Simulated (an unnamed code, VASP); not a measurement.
# Cross-check of Ti32O65 (start site: O_i (4-fold void)) between VASP and the unnamed code

Aim: how closely do two programs agree when they are given the same cell, functional and k mesh? The cell is taken from a series of runs on this material, whose earlier steps may have relaxed, scaled, displaced or heated it; both programs get it as it stands.

Method: plane waves, with VASP 6.6.1 beside it; PBEsol, in the unnamed code.

## 1. Set-up

The cell holds 97 atoms: 32 Ti and 65 O. Cell: a = 9.092 Å, b = 11.028 Å, c = 9.789 Å, α = 90.0°, β = 90.0°, γ = 90.0°. It derives from TiO2 (TiO2 (Pbcn)). Nearest the centre at fractional (0.312, 0.062, 0.378): O97 at 1.00 Å, Ti20 at 1.66 Å, O51 at 1.78 Å, O47 at 1.80 Å, O50 at 2.37 Å, O37 at 2.54 Å, O40 at 2.55 Å, Ti9 at 2.57 Å. The cell carries charge −2.

## 2. The unnamed code: single point, PBEsol

The unnamed code runs on its PAW soft_1 files.

With cell and atoms fixed, the geometry can't cause a difference; cores, projectors, grids and the points listed under the comparison can.

input.yaml reads:

```yaml
crystal:
  checkpoint: "../qm2_M2.relax.run"
  host: checkpoint
total_charge: -2
basis:
  ecutwfc: 420
  xc_grid: 2
hamiltonian:
  xc: pbesol
  pseudopotentials: { kind: paw, paw: { folder: soft_1 }, xc_functional: pbe }
kpoints:
  mp_grid: { grid: [1, 1, 1], shift: [0.25, 0.25, 0.25] }
magnetization:
  spin_polarized: true
  initial_magnetization: 2
  spin_locking: { lock_magnetization: hard }
scf:
  occupations: { method: fermi_dirac, width: 0.01 }
  max_iter: 100
output:
  forces: true
  eigenvalues: true
  charged_corrections:
    epsilon: [8.12, 6.56, 7.66]
    static_epsilon: [96.87, 32.6, 88.33]
    defect_position: [0.312369, 0.062218, 0.378465]
  eigenstates: { localisation: true }
  populations: true
  efg: {}
checkpoint:
  write: "../qm2_M2.pbesol.run"
  compress: false
  write_wavefunctions: false
  write_every: 100000
```

Launch:

```sh
> dft run input.yaml --threads 10 --pin off --max-ram 37683MiB --backend cuda --events-out ev --progress --plain --runs-dir out
```

Numbers of over 12 decimals in the logs are rounded to 6 here.

What it wrote:

```text
crystal.checkpoint: the structure is that of <dir>, a `relax` run, at its step 16: its result, under r2scan at a charge of -2 e; 97 atoms read, 4 with a starting moment; this deck's functional is pbesol; this run starts in the magnetic order that was found there; no density is read with it (checkpoint.read); crystal.structure_sha256 for this input is
Engine: dft, x86_64-unknown-linux-gnu
Pseudopotentials: kind: paw
Pseudopotential: Ti, paw, valence charge 12, recommended cutoff 420 eV (normal), soft_1/Ti.paw
Pseudopotential: O, paw, valence charge 6, recommended cutoff 420 eV (normal), soft_1/O.paw
Functional definition: PBEsol
  exchange = pbesol_x
  correlation = pbesol_c
device memory: the entry about to start is reckoned to put 8.8 GiB on a device that reports 78.6 GiB free
GPU FFT provider: cuFFT
GPU libraries: cuBLAS 13.8.2, cuFFT 12.4.0, cuSOLVER 12.3.4
Crystal: 97 atoms, lattice volume = 981.528 Å³
Basis set: ecut = 420 eV, 19195 PW (Γ), exchange–correlation on 128×150×144 points (8 copies of the dense FFT grid, shifted against one another)
Bands: 486, of which v1, the nominal top of the filled ones, is band 388 counted from 1 (387 counted from 0)
Symmetry: 1 space group operations
Space group: P1 (ITA 1), of the structure as read, at distance tolerance 9.9e-5 Å
Magnetic group: BNS 1.1 (UNI 1), of the structure as read, at distance tolerance 9.9e-5 Å
k-points: 1
Non-local potential: Ti, projectors of the file, l = 0: 3, l = 1: 2, l = 2: 3, l = 3: 1
Non-local potential: O, projectors of the file, l = 0: 2, l = 1: 2, l = 2: 1
PAW form: soft (Blöchl's): semilocal exchange-correlation on the pseudo side does not see the compensation charge
PAW frozen core: Ti, regenerated for the run's functional, and the local potential with it (the file was generated under x = pbe(κ = 0.804, μ = 0.219515), c = pbe(β = 0.066725))
PAW frozen core: O, regenerated for the run's functional, and the local potential with it (the file was generated under x = pbe(κ = 0.804, μ = 0.219515), c = pbe(β = 0.066725))
PAW one-centre angular grid: Ti, 590 points (default); XC on 64 Gauss nodes
PAW one-centre angular grid: O, 110 points (default); XC on 64 Gauss nodes
Initial density: superposition of atomic densities (chi_scale 0.1, normalization cell, long waves kept (reshape's long-wave potential 0.07 eV rms))
Starting moments: Σ|m| = 2 μB on 4 of 97 sites
Initial wavefunctions: pseudopotential atomic-orbital guess
GPU buffer pool allocated for 345600 grid points (all kernels)
GPU transforms: local potential and band sums: pruned to the plane-wave sphere, on 64×75×72
Functional: x = pbesol(κ = 0.804, μ = 0.123457), c = pbesol(β = 0.046)
SCF iter   1: F=—  HF=-115728.993226 eV  |F-HF|=—  |Δ(HF+E_count)|=         —  Δρ=2.80e-2 (↑2.80e-2 ↓2.80e-2)  dr2=2.66e1  dr2_m=2.09e-1  M=2.000 μB ∫|m|=2.078 μB  β_m=0.30  ethr=3.10e-3  ⟨swp⟩=4.0  Hψ=2955  notcnv=0  defer=7
preconditioner: auto → Resta (q_TF=auto, 2.624 Å⁻¹)  ε∞=8.6  [insulator: Δε(μ)=0.179 eV  Ē_g=9.773 eV  σ=0.010 eV  W_gap=1.00  n_scr=286 (ndim 8)  ℏωp=27.0 eV  f_vac=0.000  D(μ)=0.03/eV (n_scr^D=0)  ε∞_Penn≈8.6]
spin=Collinear: Resta preconditioning applied to the charge; magnetization (m = ρ↑ − ρ↓) channel mixes plain (no charge-response kernel on spin).
SCF iter   2: F=—  HF=-115728.133352 eV  |F-HF|=—  |Δ(HF+E_count)|=   8.60e-1  Δρ=1.95e-2 (↑1.91e-2 ↓1.95e-2)  dr2=1.09e1  dr2_m=1.51e-1  M=2.000 μB ∫|m|=2.090 μB  β_m=0.50  ethr=3.10e-3  ⟨swp⟩=2.0  Hψ=1152  notcnv=0  defer=164
SCF iter   3: F=—  HF=-115728.399352 eV  |F-HF|=—  |Δ(HF+E_count)|=   2.66e-1  Δρ=1.10e-2 (↑1.10e-2 ↓9.72e-3)  dr2=4.32e0  dr2_m=4.38e-2  M=2.000 μB ∫|m|=2.141 μB  β_m=0.52  ethr=1.40e-3  ⟨swp⟩=2.5  Hψ=1749  notcnv=0  defer=154
SCF iter   4: F=—  HF=-115728.114386 eV  |F-HF|=—  |Δ(HF+E_count)|=   2.85e-1  Δρ=4.30e-3 (↑4.30e-3 ↓2.94e-3)  dr2=5.97e-1  dr2_m=1.44e-2  M=2.000 μB ∫|m|=2.141 μB  β_m=0.52  ethr=5.56e-4  ⟨swp⟩=3.0  Hψ=2698  notcnv=0  defer=166
SCF iter   5: F=—  HF=-115728.107700 eV  |F-HF|=—  |Δ(HF+E_count)|=   6.69e-3  Δρ=2.13e-3 (↑2.13e-3 ↓1.73e-3)  dr2=1.43e-1  dr2_m=3.29e-3  M=2.000 μB ∫|m|=2.152 μB  β_m=0.58  ethr=7.69e-5  ⟨swp⟩=6.5  Hψ=1599  notcnv=0  defer=168
SCF iter   6: F=—  HF=-115728.137322 eV  |F-HF|=—  |Δ(HF+E_count)|=   2.96e-2  Δρ=1.12e-3 (↑1.12e-3 ↓8.75e-4)  dr2=4.49e-2  dr2_m=9.14e-4  M=2.000 μB ∫|m|=2.152 μB  β_m=0.62  ethr=1.84e-5  ⟨swp⟩=3.5  Hψ=1571  notcnv=0  defer=164
SCF iter   7: F=—  HF=-115728.152687 eV  |F-HF|=—  |Δ(HF+E_count)|=   1.54e-2  Δρ=6.20e-4 (↑6.20e-4 ↓4.11e-4)  dr2=1.18e-2  dr2_m=3.12e-4  M=2.000 μB ∫|m|=2.153 μB  β_m=0.61  ethr=5.78e-6  ⟨swp⟩=5.0  Hψ=1577  notcnv=0  defer=164
[...]
k-point 0 ↓: bands = [... 384 lower, 8.7834, 8.9003, 8.9922, 10.6164, 11.6811, 11.6978, 11.7082, 11.7395, ... 94 higher]
--- Löwdin populations: 97 sites ---
  site symbol       q [e]    m [muB]
     0     Ti     10.7155     0.2913
     1     Ti     10.6441     0.0252
     2     Ti     10.7085     0.2701
     3     Ti     10.6516    -0.0003
     4      O      6.6351    -0.0019
     5      O      6.6598    -0.0027
     6      O      6.6516    -0.0042
     7      O      6.6519    -0.0011
     8      O      6.5299     0.3821
     9      O      6.6521     0.0127
    10      O      6.6675    -0.0079
    11      O      6.6348     0.0464
    12     Ti     10.6526     0.0072
    13     Ti     10.6500     0.0224
    14     Ti     10.6513     0.0173
    15     Ti     10.6539     0.0300
    16      O      6.6635    -0.0076
    17      O      6.6623    -0.0000
    18      O      6.6639    -0.0003
    19      O      6.6544     0.0015
    20      O      6.6561    -0.0008
    21      O      6.6574     0.0000
    22      O      6.6582    -0.0011
    23      O      6.6508    -0.0029
[...]
89      O      6.6584    -0.0005
    90      O      6.6538     0.0004
    91      O      6.6705    -0.0002
    92      O      6.6618    -0.0004
    93      O      6.6625     0.0002
    94      O      6.6634    -0.0006
    95      O      6.6633    -0.0003
    96      O      6.4711     0.3984
  spilling = 0.003357 (of n_electrons = 776.000000)
```

Wall time 9.6 s (1 × NVIDIA H100 80GB HBM3 with 10 threads of AMD EPYC 7R13 (Zen 3), shared host); peak memory 1.8 GiB.

## 3. VASP: single point, PBEsol

The same cell, functional, mesh and smearing now go to VASP, with its own data sets.

Lines of VASP's logs that name or quote its potential files are left out.

INCAR reads:

```
SYSTEM = Ti32O65
PREC = Accurate
ENCUT = 520
EDIFF = 1E-06
NELM = 200
ISMEAR = -1
SIGMA = 0.01
LREAL = Auto
ALGO = Normal
GGA = PS
NELECT = 776
NBANDS = 456
ISPIN = 2
MAGMOM = 0.2 0.02 0.18 0 0 0.01 0.01 0.02 0 0 0 0.01 0 0 0 0 0.01 0.03 0.01 0.08 0.01 0.04 0.01 0.03 0 0.01 0.01 0 0 0 0 0 -0 -0 -0 0 0.33 0.01 -0.01 0.04 -0.01 -0 -0 0 -0 0 -0 -0 -0 0 0 -0 -0 0 -0 0 -0 0 0 -0 -0 0 -0 -0 0 -0 0 0.08 0 0 0 -0 0 0 -0 -0 0 -0 -0 -0 0 -0 -0 -0 -0 0 0 -0 0 -0 0 -0 -0 0 -0 -0 0.35
LASPH = .TRUE.
LMAXMIX = 4
LORBIT = 11
LWAVE = .FALSE.
LCHARG = .FALSE.
ISIF = 2
ISYM = 0
NUPDOWN = 2
GGA_COMPAT = .FALSE.
NCORE = 2
```

POSCAR reads:

```
Ti32O65
1.0
    9.0921923606      0.0000000000      0.0000000000
    0.0000000000     11.0276721923      0.0000000000
    0.0000000000      0.0000000000      9.7892693623
Ti O
32 65
Direct
    0.2604900121      0.3209624393      0.3695144693
    0.9967652140      0.4113831879      0.1260912500
    0.2581654965      0.1705860017      0.1335148731
    0.0037816720      0.0863032723      0.3755878793
[... 2 atom lines left out ...]
    0.2474841886      0.1589700604      0.6293711506
[... 1 atom line left out ...]
    0.2507344491      0.8346167033      0.3775989833
    0.0019452465      0.9127238328      0.1290326400
[... 3 atom lines left out ...]
    0.9975543930      0.9112780823      0.6265511686
[... 5 atom lines left out ...]
    0.4916943740      0.0905137149      0.3713061911
[... 4 atom lines left out ...]
    0.7475580357      0.8365445761      0.3767484358
    0.4996282714      0.9112159986      0.1248947642
[... 3 atom lines left out ...]
    0.5010651310      0.9129769328      0.6263344212
[... 2 atom lines left out ...]
    0.3611875404      0.3101242753      0.0336300549
    0.1155494949      0.4396578821      0.4601821895
    0.3798413926      0.4506631409      0.2915409174
    0.1341884620      0.3089299368      0.2083266831
    0.4385128635      0.2368804206      0.2556684404
    0.0985007506      0.0562697404      0.2017344788
    0.3874845410      0.0567046885      0.0436820387
    0.1117455584      0.1966184564      0.4797021158
    0.3652596095      0.3048337874      0.5428669943
[... 2 atom lines left out ...]
    0.1342497018      0.3073920188      0.7126452037
    0.3626434660      0.1883715423      0.7926441921
    0.1138190003      0.0553249345      0.7129063035
    0.3876967862      0.0572331816      0.5489672477
    0.1357710524      0.1875079003      0.9604597780
    0.3638669899      0.8068441965      0.0415739932
    0.1160076424      0.9410379075      0.4604278533
    0.3887997981      0.9346811823      0.2920549292
    0.1355830667      0.8073398976      0.2112632083
    0.3643773625      0.6917073279      0.2911760924
[... 2 atom lines left out ...]
    0.1368773595      0.6898296985      0.4612050630
    0.3650172265      0.8075240811      0.5424899924
    0.1125358628      0.9374599276      0.9599501053
    0.3849052864      0.9379149860      0.7927085228
    0.1354647486      0.8069386600      0.7101460227
[... 7 atom lines left out ...]
    0.6572857288      0.3173861105      0.2035532992
    0.8646281201      0.1884723875      0.2933996636
    0.6170267647      0.0561320755      0.2108909248
[... 1 atom line left out ...]
    0.6349563704      0.1897397438      0.4606472254
[... 5 atom lines left out ...]
    0.6150200485      0.0570047507      0.7128298979
    0.8830889397      0.0549014171      0.5419576457
[... 2 atom lines left out ...]
    0.6128005313      0.9412193515      0.4599926050
    0.8836573356      0.9373380390      0.2933257525
    0.6355837704      0.8065943669      0.2107597207
[... 12 atom lines left out ...]
    0.2885711851      0.1403907793      0.3324187795
```

KPOINTS reads:

```
Points of the shifted mesh
1
Reciprocal
 0.2500000000  0.2500000000  0.2500000000 1
```

The projector-augmented-wave data sets are Ti_sv and O (PBE family, release 64).

Launch:

```sh
> mpirun -np 8 vasp_std
```

What it wrote:

```text
[banner, memory and clock lines left out]
running    8 mpi-ranks, on    1 nodes
[...]
|                                                                             |
|               ----> ADVICE to this user running VASP <----                  |
|                                                                             |
|     You enforced a specific xc type in the INCAR file but a different       |
|     [... a line on the potential file left out ...]
|     I HOPE YOU KNOW WHAT YOU ARE DOING!                                     |
|                                                                             |

 LDA part: xc-table for (Slater+PW92), standard interpolation
 POSCAR, INCAR and KPOINTS ok, starting setup
[...]
entering main loop
       N       E                     dE             d eps       ncg     rms          rms(c)
DAV:   1     0.136287552814E+05    0.13629E+05   -0.37001E+05  1824   0.205E+03
DAV:   2     0.219873430908E+04   -0.11430E+05   -0.10972E+05  1824   0.662E+02
DAV:   3    -0.793630659208E+03   -0.29924E+04   -0.28814E+04  2176   0.286E+02
DAV:   4    -0.112089574894E+04   -0.32727E+03   -0.32542E+03  2456   0.101E+02
DAV:   5    -0.114727000788E+04   -0.26374E+02   -0.26348E+02  2896   0.243E+01BRMIX: very serious problems
 the old and the new charge density differ
 old charge density:   774.00000 new  776.00001
    0.130E+02
DAV:   6    -0.894454746013E+03    0.25282E+03   -0.17655E+03  2528   0.104E+02    0.522E+01
DAV:   7    -0.890394456099E+03    0.40603E+01   -0.30152E+02  2592   0.341E+01    0.313E+01
DAV:   8    -0.890156838810E+03    0.23762E+00   -0.71559E+01  2720   0.215E+01    0.171E+01
DAV:   9    -0.887390718593E+03    0.27661E+01   -0.29946E+01  2640   0.131E+01    0.725E+00
[...]
DAV:  19    -0.887337957625E+03   -0.14300E-06   -0.22359E-05  2704   0.120E-02    0.866E-03
DAV:  20    -0.887337959535E+03   -0.19092E-05   -0.46084E-06  1744   0.675E-03    0.441E-03
DAV:  21    -0.887337959840E+03   -0.30572E-06   -0.18843E-06  1336   0.409E-03
   1 F= -.88733796E+03 E0= -.88733796E+03  d E =-.918336E-05  mag=     2.0000
```

Hardware: 8 MPI ranks of AMD EPYC 7R43 (Zen 3), shared host.

From OUTCAR (step 3):

```text
  Total       21.8421349     16.2509810     18.5356004      1.5873234      0.7415357      1.4837081
  in kB       35.6535621     26.5269564     30.2562082      2.5910349      1.2104307      2.4219006
  external PRESSURE =      30.8122422 kB  Pullay stress =       0.0000000 kB

 POSITION                                       TOTAL-FORCE (eV/Angst)
 -----------------------------------------------------------------------------------
      2.36843      3.53947      3.61728         0.092817     -0.055014      0.079473
      9.06278      4.53660      1.23434        -0.076788      0.132015     -0.047226
      2.34729      1.88117      1.30701         0.156182     -0.070804     -0.083006
      0.03438      0.95172      3.67673        -0.018045     -0.111281      0.002445
      2.24212      3.72352      8.55964         0.002422     -0.010091     -0.047904
      0.05554      4.52740      6.05716        -0.060486      0.059364      0.081334
      2.25017      1.75307      6.16108         0.028139     -0.008474      0.042387
      0.00656      0.97565      8.60586        -0.084544     -0.087512     -0.050496
      2.27973      9.20388      3.69642        -0.007618     -0.029567      0.023516
      0.01769     10.06522      1.26314        -0.048892     -0.011713     -0.016992
[...]
5.77512      7.60207      4.51717         0.017359     -0.002851     -0.010649
      7.86090      8.90094      5.30070        -0.033718     -0.005736     -0.001923
      5.57845     10.34520      9.39752        -0.036156      0.002700     -0.010981
[...]
-----------------------------------------------------------------------------------
    total drift:                               -0.016219      0.054398      0.013005

  FREE ENERGIE OF THE ION-ELECTRON SYSTEM (eV)
  ---------------------------------------------------
  free  energy   TOTEN  =      -887.3379598403 eV

  energy  without entropy=     -887.3379506569  energy(sigma->0) =     -887.33795525

 magnetization (x)
# of ion       s       p       d       tot
------------------------------------------
    1        0.001   0.003   0.255   0.259
    2        0.001   0.001   0.025   0.026
    3        0.001   0.003   0.240   0.244
    4       -0.000  -0.000  -0.000  -0.000
    5        0.000   0.000   0.006   0.007
    6        0.000   0.000   0.020   0.021
    7        0.000   0.000   0.015   0.016
    8        0.000   0.000   0.026   0.027
    9        0.000   0.000   0.005   0.005
   10        0.000   0.000   0.006   0.006
   11        0.000   0.000   0.003   0.003
   12        0.000   0.000   0.010   0.010
   13        0.000   0.000   0.001   0.002
[...]
--------------------------------------------------
tot          0.021   0.771   0.967   1.758

[... 3 further parts left out ...]
[key lines of the parts left out:]
E-fermi :   5.0440
```

The magnetic state follows from one typed start and may not be the lowest. The cell is charged against a uniform background.

The run ends at a pressure of 3.08 GPa, with forces up to 0.30 eV/Å.

## 4. Side by side

Known differences besides the potentials themselves: VASP starts from the moments at which the unnamed code ended; the cutoff is 420 eV in the unnamed code and 520 eV in VASP (PREC = Accurate, projectors in real space); the unnamed code makes its cores anew for this functional, VASP keeps those of its PBE data sets; site moments are counted in spheres of each program's own size. Total energies have different zeros and are not compared.

The two programs side by side:

```csv
quantity,unnamed code,VASP,difference
"total moment, fixed by the input (μB)",2.00,2.00,0.00
moment on O97 (μB),0.35,0.34,+0.01
moment on O37 (μB),0.34,0.32,+0.01
moment on Ti1 (μB),0.20,0.26,-0.06
moment on Ti3 (μB),0.18,0.24,-0.06
moment on Ti20 (μB),0.08,0.11,-0.03
moment on O68 (μB),0.08,0.08,0.00
moment on Ti22 (μB),0.04,0.06,-0.02
```

Forces on 8 of the 97 atoms, those with the largest forces and the largest differences (eV/Å; atoms numbered as in POSCAR):

```csv
atom,"unnamed code x, y, z","VASP x, y, z"
Ti1,"0.141, -0.084, 0.056","0.093, -0.055, 0.079"
Ti3,"0.177, -0.046, -0.048","0.156, -0.071, -0.083"
O34,"0.068, -0.096, -0.101","0.099, -0.100, -0.141"
O36,"0.158, -0.032, 0.088","0.162, -0.048, 0.091"
O37,"-0.079, 0.189, -0.129","-0.036, 0.218, -0.153"
O39,"-0.101, 0.111, 0.088","-0.110, 0.099, 0.102"
O41,"-0.118, 0.019, -0.133","-0.131, -0.006, -0.135"
O97,"-0.235, 0.035, 0.022","-0.292, -0.002, 0.056"
```

The forces differ by 18 meV/Å r.m.s., which is 37.1 % of the r.m.s. force of 0.049 eV/Å (both taken over all components). The cell carries a charge of -2 e against a uniform background, so its pressure also hangs on how the neutralising background is counted, and in a defect's cell a gap may be the spacing between its levels.

## 5. Summary of results

- r.m.s. force difference (single point, PBEsol): 18 meV/Å

The r.m.s. force difference is 18 meV/Å (single point, PBEsol), beyond the 12 meV/Å picked in this series as the mark of a large difference. What causes the difference of the single point, PBEsol pair stays open here. Such differences can come from data sets, numerical settings and the points named under the comparisons, not from the functional's error against experiment.

[Lines on the potential files, build, host, timing and source positions are cut from VASP's logs without a mark.]

[Logs are printed without paths, hosts, clocks, repeated set-up lines and the standing remarks that a program may print on its own settings, such as how far it seeks lower states.]

[Hosts, paths, dates, database ids (printed as entryN), source tags and the programs' standing remarks are cut or masked in the printed files.]

[VASP runs that did not converge can be left out without a line of their own.]
